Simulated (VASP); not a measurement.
**Which magnetic order does AlV2C take?**

Is AlV2C a ferromagnet or an antiferromagnet at this level? The start is a computed cell from the Materials Project.

Calculated with VASP 6.6.1; PBEsol, DFT+U (V d 5 eV), spin-polarised, from parallel moments; plane waves and PAW (V, Al, C), in the first sound run; inputs show where later runs differ.

Report form: the programs' logs are mostly left out.

## (1) The structure

It takes space group P6_3/mmc (No. 194, hexagonal). Conventional cell: a = 2.888 Å, b = 2.888 Å, c = 13.105 Å, α = 90.00°, β = 90.00°, γ = 120.00°. Nearest to V lie 3 C at 2.02 Å and 3 Al at 2.72 Å. Nearest to Al lie 6 V at 2.72 Å and 6 Al at 2.89 Å. C has 6 V at 2.02 Å nearest. Farther neighbours are not listed.

Structure file:

```
V Al C
1.0
     2.88760    0.00000    0.00000
    -1.44380    2.50073    0.00000
     0.00000    0.00000   13.10482
V Al C
4 2 2
Direct
  0.33333 0.66667 0.91362
  0.66667 0.33333 0.08638
  0.66667 0.33333 0.41362
  0.33333 0.66667 0.58638
  0.66667 0.33333 0.75000
  0.33333 0.66667 0.25000
  0.00000 0.00000 0.50000
  0.00000 0.00000 0.00000
```

## (2) Magnetic order, start order fm, signs ++++

Each run starts from other signs of the moments at the same geometry and cutoff; gentle mixing helps it keep them. Any wave vector in a name is a fraction of the reciprocal vectors of the first cell as typed.

The input, INCAR:

```
SYSTEM = AlV2C
PREC = Normal
ENCUT = 480
EDIFF = 1E-06
NELM = 150
ISMEAR = 0
SIGMA = 0.05
LREAL = .FALSE.
ALGO = Normal
GGA = PS
NBANDS = 31
ISPIN = 2
MAGMOM = 2 2 2 2 0 0 0 0
LDAU = .TRUE.
LDAUTYPE = 2
LDAUL = 2 -1 -1
LDAUU = 5 0 0
LDAUJ = 0 0 0
LDAUPRINT = 1
LASPH = .TRUE.
LMAXMIX = 4
LORBIT = 11
LWAVE = .FALSE.
LCHARG = .TRUE.
AMIX = 0.2
BMIX = 1E-04
AMIX_MAG = 0.8
BMIX_MAG = 1E-04
```

The input, POSCAR:

```
AlV2C
1.0
    2.8875990726      0.0000000000      0.0000000000
   -1.4437995363      2.5007341528      0.0000000000
    0.0000000000      0.0000000000     13.1048231100
V Al C
4 2 2
Direct
    0.3333333333      0.6666666667      0.9136157800
    0.6666666667      0.3333333333      0.0863842200
    0.6666666667      0.3333333333      0.4136157800
    0.3333333333      0.6666666667      0.5863842200
    0.6666666667      0.3333333333      0.7500000000
    0.3333333333      0.6666666667      0.2500000000
    0.0000000000      0.0000000000      0.5000000000
    0.0000000000      0.0000000000      0.0000000000
```

The input, KPOINTS:

```
Automatic mesh
0
Gamma
7 7 2
0 0 0
```

The projector-augmented-wave data sets are V, Al and C (PBE family, release 64).

Run with:

```
mpirun -np 1 vasp_std
```

Run time: 2.5 min. Hardware: 1 MPI rank of Intel Xeon Platinum 8488C (Sapphire Rapids), shared host; peak memory 0.2 GiB.

The magnetic state follows from one typed start and may not be the lowest. The k-mesh is coarse for a metal. A U on the itinerant d states of such a compound is hard to justify; it moves the bands at the Fermi level and favours large moments. The PAW data sets were made with PBE, which is usual practice but a small mismatch for other functionals. The data set V keeps the semicore shell frozen, which is cheaper and a little less accurate.

This step gave:

| Quantity | Value |
| --- | --- |
| electronic cycles | 26 |
| electrons | 34 |
| free energy (TOTEN) | -47.97 eV |
| energy at zero smearing | -47.97 eV |
| Fermi energy | 7.933 eV |
| moment of the cell, from the last line of the log | 2.663 μB |
| metallic | yes |

Spin moment in the PAW sphere by atom:

```
atom  spin moment in the PAW sphere (μB)
  V1                               0.847
  V2                               0.847
  V3                               0.847
  V4                               0.847
 Al5                              -0.056
 Al6                              -0.056
  C7                              -0.175
  C8                              -0.175
```

Force by atom:

```
atom  x (eV/Å)  y (eV/Å)  z (eV/Å)   size
  V1     0.000     0.000    -0.535  0.535
  V2     0.000     0.000     0.535  0.535
  V3     0.000     0.000    -0.535  0.535
  V4     0.000     0.000     0.535  0.535
 Al5     0.000     0.000     0.000  0.000
 Al6     0.000     0.000     0.000  0.000
  C7     0.000     0.000     0.000  0.000
  C8     0.000     0.000     0.000  0.000
```

Spin density in the ac plane at fractional y = 0.333, with atoms of V and Al within 0.2 Å of it.

Values in e/Å³, 24 rows by 15 columns, each cell a mean:
```
 0.01  0.02  0.03  0.03  0.02  0.01  0.00  0.00  0.00  0.00  0.00  0.00  0.00  0.00  0.00
 0.02  0.05  0.07  0.07  0.05  0.02  0.01  0.00  0.00  0.00  0.00  0.00  0.00  0.00  0.01
 0.03  0.04  0.04  0.04  0.04  0.03  0.02  0.01  0.00 -0.01 -0.01 -0.01  0.00  0.01  0.02
 0.02  0.02  0.02  0.02  0.02  0.02  0.01  0.00 -0.01 -0.02 -0.02 -0.02 -0.01  0.00  0.01
-0.01  0.00  0.00  0.00  0.00 -0.01 -0.01 -0.01 -0.02 -0.02 -0.02 -0.02 -0.02 -0.01 -0.01
-0.01 -0.01 -0.01 -0.01 -0.01 -0.01 -0.01 -0.01 -0.01  0.00  0.00  0.00 -0.01 -0.01 -0.01
-0.01 -0.01 -0.01 -0.01 -0.01 -0.01 -0.01 -0.01 -0.01 -0.01 -0.01 -0.01 -0.01 -0.01 -0.01
 0.00  0.00  0.01  0.01  0.00  0.00 -0.01 -0.01 -0.02 -0.03 -0.03 -0.03 -0.02 -0.01 -0.01
 0.03  0.03  0.04  0.04  0.03  0.03  0.02  0.00 -0.01 -0.01 -0.02 -0.01 -0.01  0.00  0.02
 0.02  0.03  0.04  0.04  0.03  0.02  0.02  0.01  0.00  0.00  0.00  0.00  0.00  0.01  0.02
 0.02  0.05  0.07  0.07  0.05  0.02  0.01  0.00  0.00  0.00  0.00  0.00  0.00  0.00  0.01
 0.00 -0.01 -0.01 -0.01 -0.01  0.00  0.00  0.00  0.01  0.01  0.00  0.01  0.01  0.00  0.00
 0.01 -0.01 -0.03 -0.03 -0.01  0.01  0.04  0.09  0.13  0.13  0.12  0.13  0.13  0.09  0.04
 0.02  0.00  0.00  0.00  0.00  0.02  0.08  0.21  0.39  0.53  0.58  0.53  0.39  0.21  0.08
 0.03  0.01  0.01  0.01  0.01  0.03  0.08  0.20  0.35  0.45  0.48  0.45  0.35  0.20  0.08
 0.02  0.01  0.00  0.00  0.01  0.02  0.04  0.06  0.08  0.07  0.05  0.07  0.08  0.06  0.04
-0.01 -0.01 -0.01 -0.01 -0.01 -0.01  0.00  0.00  0.00  0.00  0.00  0.00  0.00  0.00  0.00
-0.01 -0.01 -0.01 -0.01 -0.01 -0.01 -0.01  0.00  0.00  0.00  0.00  0.00  0.00  0.00 -0.01
-0.01 -0.01 -0.01 -0.01 -0.01 -0.01 -0.01  0.00  0.00  0.00  0.00  0.00  0.00  0.00 -0.01
 0.00 -0.01 -0.01 -0.01 -0.01  0.00  0.01  0.01  0.01  0.01  0.01  0.01  0.01  0.01  0.01
 0.03  0.01  0.00  0.00  0.01  0.03  0.06  0.12  0.17  0.17  0.16  0.17  0.17  0.12  0.06
 0.02  0.01  0.01  0.01  0.01  0.02  0.07  0.20  0.39  0.55  0.61  0.55  0.39  0.20  0.07
 0.02  0.00 -0.01 -0.01  0.00  0.02  0.08  0.20  0.33  0.41  0.43  0.41  0.33  0.20  0.08
 0.00 -0.02 -0.03 -0.03 -0.02  0.00  0.02  0.04  0.05  0.04  0.03  0.04  0.05  0.04  0.02
```
Columns run along a (2.9 Å), rows up along c (13.1 Å). Atoms in or near the plane, at fractional coordinates: V at (0.67, 0.09), V at (0.67, 0.41), Al at (0.67, 0.75).

Valence density in the ac plane at fractional y = 0.333, with atoms of V and Al within 0.2 Å of it. It is the smooth field of the valence electrons, not physical close to the nuclei.

Ten even steps from '_' (0.0 e/Å³) to '@' (2.0 e/Å³), each cell a mean:
```
::::----::::......______......
....::::......______________..
..............______________..
____________..................
____________....__________....
______________________________
______________________________
____________..................
____________..................
..............______________..
..::::::::......__________....
::::----::::......______......
::::::::::::::::::::::::::::::
............::--**%%@@%%**--::
..________....--++##%%##++--..
____________..................
______________________________
______________________________
______________________________
______________________________
____________....::------::....
............::==**@@@@@@**==::
............::--==******==--::
::::----::::..................
```
Columns run along a (2.9 Å), rows up along c (13.1 Å). Atoms in or near the plane, at fractional coordinates: V at (0.67, 0.09), V at (0.67, 0.41), Al at (0.67, 0.75).

The largest moment at the end is 0.85 μB, and the moments of the cell sum to 2.66 μB.

## (3) Magnetic order, start order AFM 1, signs ++--

This step: PBEsol, DFT+U (V d 5 eV), spin-polarised, from moments of both signs; plane waves and PAW (V, Al, C) (VASP 6.6.1).

Changes to INCAR since step 2:

```diff
@@ -12,3 +12,3 @@
 ISPIN = 2
-MAGMOM = 2 2 2 2 0 0 0 0
+MAGMOM = 2 2 -2 -2 0 0 0 0
 LDAU = .TRUE.
```

POSCAR is that of step 2.

KPOINTS is that of step 2.

Run with:

```
mpirun -np 1 vasp_std
```

Run time: 1.8 min. Hardware: 1 MPI rank; peak memory 0.2 GiB.

This step gave:

```
electronic cycles   : 22
free energy (TOTEN) : -48.20 eV
Fermi energy        : 7.884 eV
```

Spin moment in the PAW sphere by atom:

```
atom  spin moment in the PAW sphere (μB)
  V1                                1.15
  V2                                1.15
  V3                               -1.15
  V4                               -1.15
 Al5                                0.00
 Al6                                0.00
  C7                                0.21
  C8                               -0.21
```

Force by atom:

```
atom  x (eV/Å)  y (eV/Å)  z (eV/Å)   size
  V1     0.000     0.000    -0.476  0.476
  V2     0.000     0.000     0.476  0.476
  V3     0.000     0.000    -0.476  0.476
  V4     0.000     0.000     0.476  0.476
 Al5     0.000     0.000     0.000  0.000
 Al6     0.000     0.000     0.000  0.000
  C7     0.000     0.000     0.000  0.000
  C8     0.000     0.000     0.000  0.000
```

Spin density in the ac plane at fractional y = 0.333, with atoms of V and Al within 0.2 Å of it.

Values in e/Å³, 24 rows by 15 columns, each cell a mean:
```
 0.01  0.02  0.03  0.03  0.02  0.01  0.00  0.00  0.01  0.01  0.01  0.01  0.01  0.00  0.00
 0.04  0.07  0.09  0.09  0.07  0.04  0.02  0.01  0.01  0.00  0.00  0.00  0.01  0.01  0.02
 0.04  0.05  0.05  0.05  0.05  0.04  0.03  0.02  0.01  0.00  0.00  0.00  0.01  0.02  0.03
 0.02  0.03  0.03  0.03  0.03  0.02  0.01  0.00 -0.01 -0.02 -0.02 -0.02 -0.01  0.00  0.01
 0.00  0.01  0.01  0.01  0.01  0.00  0.00 -0.01 -0.02 -0.02 -0.02 -0.02 -0.02 -0.01  0.00
 0.00  0.00  0.00  0.00  0.00  0.00  0.00  0.00  0.00  0.00  0.00  0.00  0.00  0.00  0.00
 0.00  0.00 -0.01 -0.01  0.00  0.00  0.00  0.00  0.01  0.01  0.01  0.01  0.01  0.00  0.00
-0.01 -0.01 -0.02 -0.02 -0.01 -0.01  0.00  0.01  0.02  0.03  0.03  0.03  0.02  0.01  0.00
-0.03 -0.04 -0.04 -0.04 -0.04 -0.03 -0.02 -0.01  0.00  0.01  0.01  0.01  0.00 -0.01 -0.02
-0.04 -0.06 -0.06 -0.06 -0.06 -0.04 -0.03 -0.02 -0.01  0.00  0.00  0.00 -0.01 -0.02 -0.03
-0.03 -0.06 -0.09 -0.09 -0.06 -0.03 -0.01 -0.01  0.00  0.00  0.00  0.00  0.00 -0.01 -0.01
 0.01  0.01  0.01  0.01  0.01  0.01  0.00 -0.01 -0.01 -0.02 -0.02 -0.02 -0.01 -0.01  0.00
-0.01  0.02  0.03  0.03  0.02 -0.01 -0.05 -0.11 -0.18 -0.23 -0.24 -0.23 -0.18 -0.11 -0.05
-0.04 -0.01  0.00  0.00 -0.01 -0.04 -0.11 -0.27 -0.50 -0.71 -0.80 -0.71 -0.50 -0.27 -0.11
-0.04 -0.02 -0.01 -0.01 -0.02 -0.04 -0.11 -0.25 -0.44 -0.60 -0.66 -0.60 -0.44 -0.25 -0.11
-0.02 -0.01  0.00  0.00 -0.01 -0.02 -0.05 -0.09 -0.13 -0.16 -0.16 -0.16 -0.13 -0.09 -0.05
 0.00  0.00  0.01  0.01  0.00  0.00 -0.02 -0.03 -0.04 -0.04 -0.05 -0.04 -0.04 -0.03 -0.02
 0.00  0.00  0.00  0.00  0.00  0.00  0.00 -0.01 -0.01 -0.01 -0.01 -0.01 -0.01 -0.01  0.00
 0.00  0.00 -0.01 -0.01  0.00  0.00  0.01  0.01  0.02  0.02  0.02  0.02  0.02  0.01  0.01
 0.01  0.00 -0.01 -0.01  0.00  0.01  0.02  0.04  0.05  0.06  0.06  0.06  0.05  0.04  0.02
 0.03  0.02  0.01  0.01  0.02  0.03  0.08  0.15  0.23  0.29  0.31  0.29  0.23  0.15  0.08
 0.04  0.02  0.01  0.01  0.02  0.04  0.11  0.27  0.50  0.72  0.81  0.72  0.50  0.27  0.11
 0.03  0.00 -0.01 -0.01  0.00  0.03  0.10  0.24  0.42  0.57  0.63  0.57  0.42  0.23  0.10
-0.01 -0.02 -0.03 -0.03 -0.02 -0.01  0.02  0.05  0.08  0.10  0.10  0.10  0.08  0.05  0.02
```
Columns run along a (2.9 Å), rows up along c (13.1 Å). Atoms in or near the plane, at fractional coordinates: V at (0.67, 0.09), V at (0.67, 0.41), Al at (0.67, 0.75).

Valence density in the ac plane at fractional y = 0.333, with atoms of V and Al within 0.2 Å of it. It is the smooth field of the valence electrons, not physical close to the nuclei.

Values in e/Å³, 24 rows by 15 columns, each cell a mean:
```
0.5 0.6 0.6 0.6 0.6 0.5 0.4 0.3 0.2 0.2 0.2 0.2 0.2 0.3 0.4
0.3 0.4 0.5 0.5 0.4 0.3 0.2 0.2 0.2 0.2 0.2 0.2 0.2 0.2 0.3
0.2 0.3 0.3 0.3 0.3 0.2 0.2 0.2 0.2 0.2 0.2 0.2 0.2 0.2 0.2
0.2 0.2 0.2 0.2 0.2 0.2 0.2 0.2 0.2 0.2 0.3 0.2 0.2 0.2 0.2
0.2 0.2 0.2 0.2 0.2 0.2 0.2 0.2 0.2 0.2 0.2 0.2 0.2 0.2 0.2
0.2 0.2 0.2 0.2 0.2 0.2 0.2 0.2 0.1 0.0 0.0 0.0 0.1 0.2 0.2
0.2 0.2 0.2 0.2 0.2 0.2 0.2 0.2 0.1 0.1 0.1 0.1 0.1 0.2 0.2
0.2 0.2 0.2 0.2 0.2 0.2 0.2 0.2 0.2 0.3 0.2 0.3 0.2 0.2 0.2
0.2 0.2 0.2 0.2 0.2 0.2 0.2 0.2 0.2 0.2 0.2 0.2 0.2 0.2 0.2
0.3 0.3 0.3 0.3 0.3 0.3 0.2 0.2 0.2 0.2 0.2 0.2 0.2 0.2 0.2
0.4 0.5 0.6 0.6 0.5 0.4 0.3 0.2 0.2 0.2 0.2 0.2 0.2 0.2 0.3
0.5 0.6 0.7 0.7 0.6 0.5 0.4 0.3 0.2 0.2 0.2 0.2 0.3 0.3 0.4
0.5 0.5 0.5 0.5 0.5 0.5 0.4 0.4 0.5 0.5 0.5 0.5 0.5 0.4 0.4
0.3 0.3 0.3 0.3 0.3 0.3 0.5 0.8 1.2 1.6 1.8 1.6 1.2 0.8 0.5
0.2 0.2 0.2 0.2 0.2 0.2 0.4 0.7 1.1 1.5 1.6 1.5 1.1 0.7 0.4
0.2 0.2 0.2 0.2 0.2 0.2 0.2 0.3 0.3 0.4 0.4 0.4 0.3 0.3 0.2
0.2 0.2 0.2 0.2 0.2 0.2 0.2 0.2 0.2 0.2 0.2 0.2 0.2 0.2 0.2
0.2 0.2 0.2 0.2 0.2 0.2 0.2 0.2 0.2 0.2 0.2 0.2 0.2 0.2 0.2
0.2 0.2 0.2 0.2 0.2 0.2 0.2 0.2 0.2 0.2 0.2 0.2 0.2 0.2 0.2
0.2 0.2 0.2 0.2 0.2 0.2 0.2 0.2 0.2 0.2 0.2 0.2 0.2 0.2 0.2
0.2 0.2 0.2 0.2 0.2 0.2 0.3 0.4 0.6 0.7 0.7 0.7 0.6 0.4 0.3
0.3 0.2 0.2 0.2 0.2 0.3 0.4 0.8 1.3 1.8 2.0 1.8 1.3 0.8 0.4
0.4 0.4 0.4 0.4 0.4 0.4 0.4 0.7 1.0 1.2 1.3 1.2 1.0 0.7 0.4
0.5 0.6 0.6 0.6 0.6 0.5 0.4 0.4 0.3 0.3 0.3 0.3 0.3 0.4 0.4
```
Columns run along a (2.9 Å), rows up along c (13.1 Å). Atoms in or near the plane, at fractional coordinates: V at (0.67, 0.09), V at (0.67, 0.41), Al at (0.67, 0.75).

The largest moment at the end is 1.15 μB, and the moments of the cell sum to 0.00 μB.

## (4) Magnetic order, start order AFM 2, signs +--+

Changes to INCAR since step 3:

```diff
@@ -12,3 +12,3 @@
 ISPIN = 2
-MAGMOM = 2 2 -2 -2 0 0 0 0
+MAGMOM = 2 -2 -2 2 0 0 0 0
 LDAU = .TRUE.
@@ -23,3 +23,3 @@
 LWAVE = .FALSE.
-LCHARG = .TRUE.
+LCHARG = .FALSE.
 AMIX = 0.2
```

POSCAR is that of step 3.

KPOINTS is that of step 3.

Run with:

```
mpirun -np 1 vasp_std
```

The job ended after 3.1 min (1 MPI rank; peak memory 0.21 GiB).

Spin moment in the PAW sphere by atom:

```
atom  spin moment in the PAW sphere (μB)
  V1                                1.78
  V2                               -1.78
  V3                               -1.78
  V4                                1.78
 Al5                               -0.06
 Al6                                0.06
  C7                                0.00
  C8                                0.00
```

The largest moment at the end is 1.78 μB, and the moments of the cell sum to 0.00 μB.

## (5) Magnetic order, start order AFM 3, signs +-+-

Changes to INCAR since step 4:

```diff
@@ -12,3 +12,3 @@
 ISPIN = 2
-MAGMOM = 2 -2 -2 2 0 0 0 0
+MAGMOM = 2 -2 2 -2 0 0 0 0
 LDAU = .TRUE.
```

POSCAR is that of step 4.

KPOINTS is that of step 4.

Run with:

```
mpirun -np 1 vasp_std
```

It took 2.4 min on 1 MPI rank; peak memory 0.21 GiB.

Spin moment in the PAW sphere by atom:

```
atom  spin moment in the PAW sphere (μB)
  V1                                1.81
  V2                               -1.81
  V3                                1.81
  V4                               -1.81
 Al5                                0.00
 Al6                                0.00
  C7                                0.00
  C8                                0.00
```

The largest moment at the end is 1.81 μB, and the moments of the cell sum to 0.00 μB.

## (6) Magnetic order, start order ferri 4, signs +++-

Changes to INCAR since step 5:

```diff
@@ -12,3 +12,3 @@
 ISPIN = 2
-MAGMOM = 2 -2 2 -2 0 0 0 0
+MAGMOM = 2 2 2 -2 0 0 0 0
 LDAU = .TRUE.
```

POSCAR is that of step 5.

KPOINTS is that of step 5.

Run with:

```
mpirun -np 1 vasp_std
```

Wall time 2.8 min (1 MPI rank); peak memory 0.21 GiB.

Spin moment in the PAW sphere by atom:

```
atom  spin moment in the PAW sphere (μB)
  V1                                1.18
  V2                                1.18
  V3                                1.86
  V4                               -1.77
 Al5                                0.00
 Al6                               -0.06
  C7                                0.00
  C8                               -0.21
```

The largest moment at the end is 1.86 μB, and the moments of the cell sum to 2.08 μB.

## (7) The series together

Times are for 1 MPI rank of Intel Xeon Platinum 8488C (Sapphire Rapids), shared host. The runs compared:

```
no.  start order  energy at zero smearing (eV)  moment of the cell, from the last line of the log (μB)     time  memory (GiB)
  1           fm                        -47.97                                                   2.663  2.5 min           0.2
  2        afm 1                        -48.20                                                       0  1.8 min           0.2
  3        afm 2                        -47.65                                                       0  3.1 min          0.21
  4        afm 3                        -47.84                                                       0  2.4 min          0.21
  5      ferri 4                        -47.90                                                   2.077  2.8 min          0.21
```

(Continued in part 2 of 2.)

[Lines on the potential files, build, host, timing and source positions are cut from VASP's logs without a mark.]

[Logs are printed without paths, hosts, clocks, repeated set-up lines and the standing remarks that a program may print on its own settings, such as how far it seeks lower states.]

[Hosts, paths, dates, database ids (printed as entryN), source tags and the programs' standing remarks are cut or masked in the printed files.]

[Runs that stopped without an error message from VASP are left out.]

[In band tables of VASP the shares of atoms and orbitals are scaled to a sum of 1 inside the atoms' spheres.]
